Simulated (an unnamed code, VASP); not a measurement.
# Pb8Se7S (PbSe0.9S0.1, rock salt): VASP beside the unnamed code, part 2 of 2

One calculation is typed for both programs; each brings its own data sets. How far apart do they land? The cell is invented: As first built, before any earlier steps moved the atoms or strained the cell (in the runner's words): 1x2x2 conventional cells of the PbSe type (32 atoms: 2 S, 14 Se, 16 Pb); Se/S share their sites, the best of 600 random draws by like-pair counts in two shells; start lattice by linear mixing of the end members' cells; atoms moved at random by 0.02 A. It may not be a known or stable phase. The structure shown is the start of the unnamed-code relaxation below; VASP solves that cell, so the two are compared at the walk's first step.

VASP 6.6.1 and the unnamed code.

So far: Starting point; the unnamed code: relaxation, PBE.

### Step 3. VASP: single point, PBE, start cell

Level of this step: PBE; plane waves and PAW (S, Se, Pb_d); invented cell (VASP).

The same cell, functional, mesh and smearing now go to VASP, with its own data sets.

Lines of VASP's logs that name or quote its potential files are left out.

INCAR reads:

```
SYSTEM = Pb8Se7S
PREC = Accurate
ENCUT = 400
EDIFF = 1E-06
NELM = 120
ISMEAR = 1
SIGMA = 0.15
LREAL = Auto
ALGO = Normal
GGA = PE
NBANDS = 188
LORBIT = 11
LWAVE = .FALSE.
LCHARG = .FALSE.
ISIF = 2
ISYM = 0
LASPH = .TRUE.
GGA_COMPAT = .FALSE.
EFERMI = MIDGAP
KPAR = 4
```

POSCAR reads:

```
Pb8Se7S
1.0
    6.1023200000      0.0000000000      0.0000000000
    0.0000000000     12.2046400000      0.0000000000
    0.0000000000      0.0000000000     12.2046400000
S Se Pb
2 14 16
Direct
    0.4912721719      0.0009914262      0.4995886810
    0.9950641723      0.7511405498      0.4999164252
    0.5096750088      0.9963587619      0.9986775521
    0.5001540398      0.2493723699      0.2510684461
    0.0029169234      0.0007865861      0.2501097943
    0.9977352876      0.2502982472      0.0014666553
    0.5003998479      0.2465619633      0.7527710772
    0.9983743888      0.0014502681      0.7491904718
    0.0035560246      0.2494706931      0.5024482492
    0.5043000039      0.4989495798      0.9952198508
    0.5011536596      0.7483874985      0.2516174176
    0.0012454280      0.4994002281      0.2484464925
    0.9972272840      0.7524105586      0.0015895594
    0.4993019048      0.5005391392      0.5015223718
    0.4994166153      0.7470519409      0.7527301092
    0.9989643283      0.4989987415      0.7500589940
    0.9968831526      0.9982269039      0.0003769058
    0.9977025131      0.2507161211      0.2506833467
    0.5065122773      0.9995788487      0.2501671495
    0.4982531234      0.2519779363      0.0008193605
    0.0013109768      0.0031299571      0.5004981712
    0.0009504582      0.2478811337      0.7471666514
    0.4983842211      0.0001966465      0.7482400136
    0.4969257594      0.2512732862      0.4990970647
    0.9981449678      0.4994739706      0.9982432911
    0.0029005362      0.7523777842      0.2517403217
    0.5051193644      0.4968028553      0.2515190944
    0.4996460363      0.7523040417      0.9989807155
    0.0027530513      0.5029726399      0.5010717235
    0.0005735524      0.7498131858      0.7509439033
    0.4995477130      0.4981793810      0.7511077754
    0.5056437552      0.7507472568      0.5018665032
```

KPOINTS reads:

```
Points of the shifted mesh
16
Reciprocal
 0.1250000000  0.2500000000  0.2500000000 1
 0.1250000000  0.2500000000  0.7500000000 1
 0.1250000000  0.7500000000  0.2500000000 1
 0.1250000000  0.7500000000  0.7500000000 1
 0.3750000000  0.2500000000  0.2500000000 1
 0.3750000000  0.2500000000  0.7500000000 1
 0.3750000000  0.7500000000  0.2500000000 1
 0.3750000000  0.7500000000  0.7500000000 1
 0.6250000000  0.2500000000  0.2500000000 1
 0.6250000000  0.2500000000  0.7500000000 1
 0.6250000000  0.7500000000  0.2500000000 1
 0.6250000000  0.7500000000  0.7500000000 1
 0.8750000000  0.2500000000  0.2500000000 1
 0.8750000000  0.2500000000  0.7500000000 1
 0.8750000000  0.7500000000  0.2500000000 1
 0.8750000000  0.7500000000  0.7500000000 1
```

PAW data sets: S, Se and Pb_d (PBE family, release 64).

Launch:

```
$ mpirun -np 4 vasp_std
```

Numbers of over 12 decimals in the logs are rounded to 6 here.

Output:

```text
[banner, memory and clock lines left out]
running    4 mpi-ranks, on    1 nodes
[...]
LDA part: xc-table for (Slater+PW92), standard interpolation
 POSCAR, INCAR and KPOINTS ok, starting setup
[...]
entering main loop
       N       E                     dE             d eps       ncg     rms          rms(c)
DAV:   1     0.362601802791E+04    0.36260E+04   -0.12190E+05  6016   0.150E+03
DAV:   2     0.460899864801E+03   -0.31651E+04   -0.30818E+04  6112   0.449E+02
DAV:   3    -0.882680462578E+02   -0.54917E+03   -0.52167E+03  7516   0.220E+02
DAV:   4    -0.135572527744E+03   -0.47304E+02   -0.46586E+02  7624   0.629E+01
[...]
DAV:  13    -0.132077297170E+03    0.68360E-05   -0.33296E-04  7432   0.664E-02    0.233E-02
DAV:  14    -0.132077299684E+03   -0.25143E-05   -0.37499E-05  5632   0.182E-02    0.708E-03
DAV:  15    -0.132077299605E+03    0.79221E-07   -0.41248E-06  5520   0.567E-03
   1 F= -.13207730E+03 E0= -.13207730E+03  d E =0.199997E-09
```

From OUTCAR (step 3):

```text
  Total       12.7296038     12.7934222     12.6428451     -0.0005610      0.0114191      0.0180160
  in kB       22.4378140     22.5503035     22.2848889     -0.0009889      0.0201278      0.0317558
  external PRESSURE =      22.4243354 kB  Pullay stress =       0.0000000 kB

 POSITION                                       TOTAL-FORCE (eV/Angst)
 -----------------------------------------------------------------------------------
      2.99790      0.01210      6.09730         0.049376     -0.016189      0.006503
      6.07220      9.16740      6.10130         0.008280     -0.052789      0.055974
      3.11020     12.16020     12.18850        -0.158990      0.166570      0.043276
      3.05210      3.04350      3.06420        -0.015482     -0.027243      0.004152
      0.01780      0.00960      3.05250        -0.008043     -0.021390      0.007023
      6.08850      3.05480      0.01790         0.045092     -0.009733     -0.030131
      3.05360      3.00920      9.18730        -0.003859      0.076031     -0.104958
      6.09240      0.01770      9.14360         0.018655     -0.144886      0.040848
      0.02170      3.04470      6.13220        -0.082788      0.095981     -0.107530
      3.07740      6.08950     12.14630        -0.069927     -0.006335      0.255660
      3.05820      9.13380      3.07090        -0.001349      0.038536     -0.000012
      0.00760      6.09500      3.03220         0.016875      0.047535      0.095648
      6.08540      9.18290      0.01940         0.052912     -0.132858     -0.054923
      3.04690      6.10890      6.12090         0.028080     -0.015203     -0.136907
[...]
-----------------------------------------------------------------------------------
    total drift:                                0.005513     -0.003290     -0.045835

  FREE ENERGIE OF THE ION-ELECTRON SYSTEM (eV)
  ---------------------------------------------------
  free  energy   TOTEN  =      -132.0772996046 eV

  energy  without entropy=     -132.0772996048  energy(sigma->0) =     -132.07729960

[... 3 further parts left out ...]
[key lines of the parts left out:]
E-fermi :   5.4140
```

Methfessel-Paxton smearing is not meant for a cell with a gap.

### Step 4. Comparison

Known differences besides the potentials themselves: the data sets hold 460 valence electrons in the unnamed code (on its default PAW (the set named soft_2) files) and 320 in VASP; the cutoff is 420 eV in the unnamed code and 400 eV in VASP (PREC = Accurate, projectors in real space). Total energies have different zeros and are not compared.

Forces on 10 of the 32 atoms, those with the largest forces and the largest differences (eV/Å; atoms numbered as in POSCAR):

```csv
atom,"unnamed code x, y, z","VASP x, y, z"
Se5,"0.011, -0.014, 0.006","-0.008, -0.021, 0.007"
Se8,"0.011, -0.127, 0.032","0.019, -0.145, 0.041"
Se10,"-0.072, -0.002, 0.257","-0.070, -0.006, 0.256"
Se12,"0.022, 0.040, 0.076","0.017, 0.048, 0.096"
Pb19,"-0.063, -0.066, 0.228","-0.064, -0.065, 0.231"
Pb21,"0.019, -0.345, -0.028","0.019, -0.348, -0.027"
Pb24,"0.066, -0.269, 0.077","0.068, -0.272, 0.079"
Pb26,"-0.011, -0.088, 0.237","-0.012, -0.090, 0.240"
Pb29,"-0.034, 0.251, -0.059","-0.035, 0.252, -0.059"
Pb32,"-0.007, 0.272, -0.066","-0.008, 0.274, -0.065"
```

The forces differ by 5.7 meV/Å r.m.s., which is 5.6 % of the r.m.s. force of 0.103 eV/Å (both taken over all components).

### Step 5. Outcome

| Property | Result |
| --- | --- |
| r.m.s. force difference (single point, PBE, start cell) | 5.7 meV/Å |

**Reading.** The r.m.s. force difference is 5.7 meV/Å (single point, PBE, start cell), within the 12 meV/Å picked in this series as the mark of a large difference. The data sets hold unlike numbers of valence electrons (460 in the unnamed code and 320 in VASP), so part of the differences may come from the potentials. Such differences can come from data sets, numerical settings and the points named under the comparisons, not from the functional's error against experiment.

[Lines on the potential files, build, host, timing and source positions are cut from VASP's logs without a mark.]

[Logs are printed without paths, hosts, clocks, repeated set-up lines and the standing remarks that a program may print on its own settings, such as how far it seeks lower states.]

[Hosts, paths, dates, database ids (printed as entryN), source tags and the programs' standing remarks are cut or masked in the printed files.]

[VASP runs that did not converge can be left out without a line of their own.]
